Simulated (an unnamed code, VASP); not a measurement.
# Cross-check of Re (Rhenium) between VASP and the unnamed code

Wanted: the spread between two codes on one cell, functional and k mesh. The cell is taken from a series of runs on this material, whose earlier steps may have relaxed, scaled, displaced or heated it; both programs get it as it stands.

Method: plane waves, with VASP 6.6.1 beside it; PBE, in the unnamed code.

**1. The structure**

It takes space group P6_3/mmc (No. 194, hexagonal). The conventional cell has a = 2.773 Å, b = 2.773 Å, c = 4.489 Å, α = 90.00°, β = 90.00°, γ = 120.00°. Nearest to Re lie 12 Re at 2.76 to 2.77 Å.

**2. The unnamed code: zone-centre phonons, PBE**

The unnamed code runs on its default PAW (the set named soft_2) files.

Second derivatives magnify differences that forces hide, and they need a tight electronic threshold.

Input file input.yaml:

```yaml
crystal:
  lattice:
    - [2.7729122418, 0.0, 0.0]
    - [-1.3864561209, 2.4014124438, 0.0]
    - [0.0, 0.0, 4.4890592587]
  atoms:
    - { symbol: Re, position: [0.3333333333, 0.6666666667, 0.25] }
    - { symbol: Re, position: [0.6666666667, 0.3333333333, 0.75] }
kpoints:
  mp_grid: { grid: [6, 6, 4] }
hamiltonian:
  xc: pbe
scf:
  occupations: { method: methfessel_paxton, width: 0.2 }
output:
  eigenvalues: true
phonons:
  method: dfpt
  qmesh: [2, 2, 1]
  temperatures: { t_max: 1000, t_step: 50 }
  qpath:
    path:
      - [[0.0, 0.0, 0.0], [0.5, 0.0, 0.0], [0.33333333, 0.33333333, 0.0], [0.0, 0.0, 0.0], [0.0, 0.0, 0.5], [0.5, 0.0, 0.5], [0.33333333, 0.33333333, 0.5], [0.0, 0.0, 0.5]]
      - [[0.5, 0.0, 0.5], [0.5, 0.0, 0.0]]
      - [[0.33333333, 0.33333333, 0.5], [0.33333333, 0.33333333, 0.0]]
    npoints: 10
  electrical_resistivity:
    mesh: [12, 12, 8]
    temperatures: [20.0, 50.0, 80.0, 100.0, 150.0, 200.0, 273.0, 300.0, 400.0, 500.0, 600.0, 800.0]
  superconductivity: { mesh: [12, 12, 8], eliashberg_equations: false }
  electron_occupations: "off"
```

Started as:

```sh
$ dft run input.yaml --threads 4 --pin off --max-ram 10240MiB --backend cpu --events-out ev --progress --plain --runs-dir out
```

Numbers of over 12 decimals in the logs are rounded to 6 here.

What it wrote:

```text
Engine: dft, x86_64-unknown-linux-gnu
Pseudopotentials: kind: paw
Pseudopotential: Re, paw, valence charge 15, recommended cutoff 420 eV (normal), Re.paw
Functional definition: PBE
  parameter kappa = 0.804
  parameter beta = 0.066725
  exchange = pbe_x(kappa = kappa, mu = beta*pi^2/3)
  correlation = pbe_c(beta = beta)
Crystal: 2 atoms, lattice volume = 29.892 Å³
Basis set: ecut = 420 eV, 579 PW (Γ), exchange–correlation on 40×40×64 points (8 copies of the dense FFT grid, shifted against one another)
Bands: 19, of which v1, the nominal top of the filled ones, is band 15 counted from 1 (14 counted from 0)
Symmetry: 24 space group operations
k-points: 21 of 144
Non-local potential: Re, projectors of the file, l = 0: 3, l = 1: 2, l = 2: 2, l = 3: 1
PAW form: soft (Blöchl's): semilocal exchange-correlation on the pseudo side does not see the compensation charge
PAW one-centre angular grid: Re, 590 points (default); XC on 64 Gauss nodes
Initial density: superposition of atomic densities (neutral atoms: chi_scale 0, normalization atom), corrected by the library's trained network
Initial wavefunctions: pseudopotential atomic-orbital guess
Functional: x = pbe(κ = 0.804, μ = 0.219515), c = pbe(β = 0.066725)
SCF iter   1: F=—  HF=-21736.161982 eV  |F-HF|=—  |Δ(HF+E_count)|=         —  Δρ=7.81e-3  dr2=6.42e-3  ethr=1.77e-3  ⟨swp⟩=5.2  Hψ=1751  notcnv=0
preconditioner: auto → none  [metal: Δε(μ)=0.115 eV  Ē_g=6.016 eV  σ=0.200 eV  W_gap=0.46  n_scr=8 (ndim 8)  ℏωp=25.4 eV  f_vac=0.000  D(μ)=0.84/eV (n_scr^D=2)  sad-step TF]
SCF iter   2: F=—  HF=-21736.164015 eV  |F-HF|=—  |Δ(HF+E_count)|=   2.03e-3  S|Δr|=    0.00e0  Δρ=4.61e-3  dr2=2.32e-3  ethr=2.14e-5  ⟨swp⟩=1.2  Hψ=586  notcnv=0
SCF iter   3: F=—  HF=-21736.165065 eV  |F-HF|=—  |Δ(HF+E_count)|=   1.05e-3  S|Δr|=    0.00e0  Δρ=2.35e-4  dr2=7.45e-6  ethr=7.73e-6  ⟨swp⟩=2.6  Hψ=548  notcnv=0
SCF iter   4: F=—  HF=-21736.165061 eV  |F-HF|=—  |Δ(HF+E_count)|=   3.96e-6  S|Δr|=    0.00e0  Δρ=5.65e-5  dr2=5.16e-7  ethr=2.48e-8  ⟨swp⟩=2.0  Hψ=663  notcnv=0
SCF iter   5: F=—  HF=-21736.165065 eV  |F-HF|=—  |Δ(HF+E_count)|=   3.67e-6  S|Δr|=    0.00e0  Δρ=1.19e-5  dr2=2.63e-8  ethr=1.72e-9  ⟨swp⟩=2.0  Hψ=683  notcnv=0
SCF iter   6: F=—  HF=-21736.165065 eV  |F-HF|=—  |Δ(HF+E_count)|=   2.09e-9  S|Δr|=    0.00e0  Δρ=2.46e-6  dr2=5.10e-10  ethr=8.76e-11  ⟨swp⟩=2.9  Hψ=711  notcnv=0
SCF iter   7: F=-21736.165065 eV  HF=-21736.165065 eV  |F-HF|=1.09e-11  |Δ(HF+E_count)|=  1.93e-10  S|Δr|=    0.00e0  Δρ=1.53e-7  dr2=1.70e-12  ethr=1.00e-12  ⟨swp⟩=4.0  Hψ=1939  notcnv=0
SCF 1 converged in 7 iterations: F = -21736.165065 eV  dr2 = 1.70e-12
  greatest PAW one-centre occupation: 1.000 electrons in one spin orbital (limit 2), on the Re atom at site 1 (counted from 0), in its partial waves of l = 0
NSCF: frozen V_eff on 21 k-points
NSCF: frozen V_eff on 39 k-points
DFPT response loops at q = (0, 0, 0) (fractional): preconditioner auto → Kerker (q_TF=auto, 2.730 Å⁻¹) (partly filled bands, converged f_vac=0.000); β = 1.00, the filter's whole step (`scf.mixing.beta` (0.50) is not read by the response loops under this deck's `scf.mixing.preconditioner`; to damp them name `kerker` or `kerker_dos`, under which they read `scf.mixing.beta`, and type it under 1.00, their step now; both keys bind the ground state too); Broyden in place of MSR1
NSCF: frozen V_eff on 78 k-points
DFPT response loops at q = (0, -0.5, 0) (fractional): mixed as the last ones told, above
SCF iter   1: F=—  HF=-21736.161982 eV  |F-HF|=—  |Δ(HF+E_count)|=         —  Δρ=7.81e-3  dr2=6.42e-3  ethr=1.77e-3  ⟨swp⟩=5.2  Hψ=1751  notcnv=0
SCF iter   2: F=—  HF=-21736.164015 eV  |F-HF|=—  |Δ(HF+E_count)|=   2.03e-3  S|Δr|=    0.00e0  Δρ=4.61e-3  dr2=2.32e-3  ethr=2.14e-5  ⟨swp⟩=1.2  Hψ=586  notcnv=0
SCF iter   3: F=—  HF=-21736.165065 eV  |F-HF|=—  |Δ(HF+E_count)|=   1.05e-3  S|Δr|=    0.00e0  Δρ=2.35e-4  dr2=7.45e-6  ethr=7.73e-6  ⟨swp⟩=2.6  Hψ=548  notcnv=0
SCF iter   4: F=—  HF=-21736.165061 eV  |F-HF|=—  |Δ(HF+E_count)|=   3.96e-6  S|Δr|=    0.00e0  Δρ=5.65e-5  dr2=5.16e-7  ethr=2.48e-8  ⟨swp⟩=2.0  Hψ=663  notcnv=0
SCF iter   5: F=—  HF=-21736.165065 eV  |F-HF|=—  |Δ(HF+E_count)|=   3.67e-6  S|Δr|=    0.00e0  Δρ=1.19e-5  dr2=2.63e-8  ethr=1.72e-9  ⟨swp⟩=2.0  Hψ=683  notcnv=0
SCF iter   6: F=—  HF=-21736.165065 eV  |F-HF|=—  |Δ(HF+E_count)|=   2.09e-9  S|Δr|=    0.00e0  Δρ=2.46e-6  dr2=5.10e-10  ethr=8.76e-11  ⟨swp⟩=2.9  Hψ=711  notcnv=0
SCF iter   7: F=-21736.165065 eV  HF=-21736.165065 eV  |F-HF|=1.09e-11  |Δ(HF+E_count)|=  1.93e-10  S|Δr|=    0.00e0  Δρ=1.53e-7  dr2=1.70e-12  ethr=1.00e-12  ⟨swp⟩=1.1  Hψ=1203  notcnv=0
SCF 2 converged in 7 iterations: F = -21736.165065 eV  dr2 = 1.70e-12
NSCF: frozen V_eff on 95 k-points
SCF converged after 7 iterations
[...]
k-point 20: bands = [... 11 lower, 19.8985, 21.4396, 21.4396, 23.6174, 23.6174, 26.8516, 26.8516, 32.9346]
--- Phonons (Γ-DFPT): 2 representative perturbations + reference (Σ response iterations 8) ---
  ASR residual: 4.887e-5 → 0.000e0 eV/Å²; symmetrization residual: 3.700e-12 eV/Å²
  ASR residual per site (eV/Å²): 4.89e-5 4.89e-5
  Γ frequencies (cm⁻¹): 0.00 0.00 0.00 121.61 128.56 128.56
--- Phonons (arbitrary-q DFPT): 2 irreducible q on the 2×2×1 mesh ---
[...]
80.00      2.0676e0              no      2.2771e0      2.2771e0      1.6486e0        2.3648e0          2.1396e0
    100.00      3.2138e0              no      3.5459e0      3.5459e0      2.5497e0        3.5012e0          3.2914e0
    150.00      6.0199e0              no      6.6599e0      6.6599e0      4.7400e0        6.2913e0          6.1037e0
    200.00      8.6787e0              no      9.6094e0      9.6094e0      6.8171e0        8.9808e0          8.7719e0
    273.00      1.2424e1              no      1.3758e1      1.3758e1      9.7555e0        1.2805e1          1.2535e1
    300.00      1.3790e1              no      1.5269e1      1.5269e1      1.0831e1        1.4205e1          1.3909e1
    400.00      1.8805e1              no      2.0810e1      2.0810e1      1.4795e1        1.9368e1          1.8951e1
    500.00      2.3810e1              no      2.6329e1      2.6329e1      1.8771e1        2.4540e1          2.3982e1
    600.00      2.8821e1              no      3.1846e1      3.1846e1      2.2771e1        2.9734e1          2.9016e1
    800.00      3.8843e1              no      4.2863e1      4.2863e1      3.0804e1        4.0154e1          3.9076e1
  mean free path at 20 K (of a tensor a third of its trace): 8217 nm by what each carries, 6808 by the Fermi surface alone
  Hall coefficient in a weak field at 20 K (a third of the trace): 1.363e-10 m³/C (as a tensor it moves by 13.8 % between the two finest meshes); by each state's relaxation time: 1.828e-10 m³/C; by a constant relaxation time: 1.406e-10 m³/C
  mean free path at 50 K (of a tensor a third of its trace): 146 nm by what each carries, 112 by the Fermi surface alone
  Hall coefficient in a weak field at 50 K (a third of the trace): 1.907e-10 m³/C (as a tensor it moves by 23.5 % between the two finest meshes); by each state's relaxation time: 2.077e-10 m³/C; by a constant relaxation time: 1.395e-10 m³/C
  mean free path at 80 K (of a tensor a third of its trace): 38.8 nm by what each carries, 30.8 by the Fermi surface alone
  Hall coefficient in a weak field at 80 K (a third of the trace): 1.985e-10 m³/C (as a tensor it moves by 24.8 % between the two finest meshes); by each state's relaxation time: 2.010e-10 m³/C; by a constant relaxation time: 1.388e-10 m³/C
  mean free path at 100 K (of a tensor a third of its trace): 24.4 nm by what each carries, 19.9 by the Fermi surface alone
  Hall coefficient in a weak field at 100 K (a third of the trace): 1.998e-10 m³/C (as a tensor it moves by 25.0 % between the two finest meshes); by each state's relaxation time: 1.978e-10 m³/C; by a constant relaxation time: 1.385e-10 m³/C
  mean free path at 150 K (of a tensor a third of its trace): 12.7 nm by what each carries, 10.6 by the Fermi surface alone
  Hall coefficient in a weak field at 150 K (a third of the trace): 2.004e-10 m³/C (as a tensor it moves by 25.7 % between the two finest meshes); by each state's relaxation time: 1.942e-10 m³/C; by a constant relaxation time: 1.384e-10 m³/C
  mean free path at 200 K (of a tensor a third of its trace): 8.74 nm by what each carries, 7.36 by the Fermi surface alone
  Hall coefficient in a weak field at 200 K (a third of the trace): 2.005e-10 m³/C (as a tensor it moves by 26.3 % between the two finest meshes); by each state's relaxation time: 1.932e-10 m³/C; by a constant relaxation time: 1.385e-10 m³/C
  mean free path at 273 K (of a tensor a third of its trace): 6.08 nm by what each carries, 5.14 by the Fermi surface alone
  Hall coefficient in a weak field at 273 K (a third of the trace): 2.006e-10 m³/C (as a tensor it moves by 26.6 % between the two finest meshes); by each state's relaxation time: 1.928e-10 m³/C; by a constant relaxation time: 1.388e-10 m³/C
  mean free path at 300 K (of a tensor a third of its trace): 5.47 nm by what each carries, 4.63 by the Fermi surface alone
  Hall coefficient in a weak field at 300 K (a third of the trace): 2.006e-10 m³/C (as a tensor it moves by 26.8 % between the two finest meshes); by each state's relaxation time: 1.927e-10 m³/C; by a constant relaxation time: 1.389e-10 m³/C
  mean free path at 400 K (of a tensor a third of its trace): 4.00 nm by what each carries, 3.39 by the Fermi surface alone
  Hall coefficient in a weak field at 400 K (a third of the trace): 2.009e-10 m³/C (as a tensor it moves by 26.8 % between the two finest meshes); by each state's relaxation time: 1.927e-10 m³/C; by a constant relaxation time: 1.392e-10 m³/C
  mean free path at 500 K (of a tensor a third of its trace): 3.15 nm by what each carries, 2.68 by the Fermi surface alone
  Hall coefficient in a weak field at 500 K (a third of the trace): 2.010e-10 m³/C (as a tensor it moves by 27.4 % between the two finest meshes); by each state's relaxation time: 1.927e-10 m³/C; by a constant relaxation time: 1.393e-10 m³/C
  mean free path at 600 K (of a tensor a third of its trace): 2.59 nm by what each carries, 2.21 by the Fermi surface alone
  Hall coefficient in a weak field at 600 K (a third of the trace): 2.008e-10 m³/C (as a tensor it moves by 26.8 % between the two finest meshes); by each state's relaxation time: 1.924e-10 m³/C; by a constant relaxation time: 1.391e-10 m³/C
  mean free path at 800 K (of a tensor a third of its trace): 1.91 nm by what each carries, 1.64 by the Fermi surface alone
  Hall coefficient in a weak field at 800 K (a third of the trace): 2.000e-10 m³/C (as a tensor it moves by 26.1 % between the two finest meshes); by each state's relaxation time: 1.913e-10 m³/C; by a constant relaxation time: 1.382e-10 m³/C
  the resistivity times a path that all electrons share, by the Fermi surface of the deck's mesh alone (a third of the trace): 6.408e-16 Ω·m²
  not converged in the mesh (λ; λ_tr; the resistivity at 20 K by 20.79 %; the resistivity at 50 K by 5.17 %; the resistivity at 80 K by 6.44 %; the resistivity at 100 K by 6.82 %; the resistivity at 150 K by 7.87 %; the resistivity at 200 K by 8.37 %; the resistivity at 273 K by 8.87 %; the resistivity at 300 K by 9.12 %; the resistivity at 400 K by 9.17 %; the resistivity at 500 K by 9.25 %; the resistivity at 600 K [...]
  vibrations of 4 cells: unjudged by the run; compare a larger repeat
  the changes of the potential over all sites missed a rigid shift's by 0.00 % (the site terms' by 0.02 %)
  between the force constants' wavevectors the phonons are obtained by Fourier interpolation alone: phonons.electron_occupations is off
[the section on superconductivity is kept apart]
```

The job ended after 43 s (4 threads of Intel Xeon Platinum 8488C (Sapphire Rapids), shared host; peak memory 0.86 GiB).

[end of part 1 of 2]

[Lines on the potential files, build, host, timing and source positions are cut from VASP's logs without a mark.]

[Logs are printed without paths, hosts, clocks, repeated set-up lines and the standing remarks that a program may print on its own settings, such as how far it seeks lower states.]

[Hosts, paths, dates, database ids (printed as entryN), source tags and the programs' standing remarks are cut or masked in the printed files.]

[VASP runs that did not converge can be left out without a line of their own.]
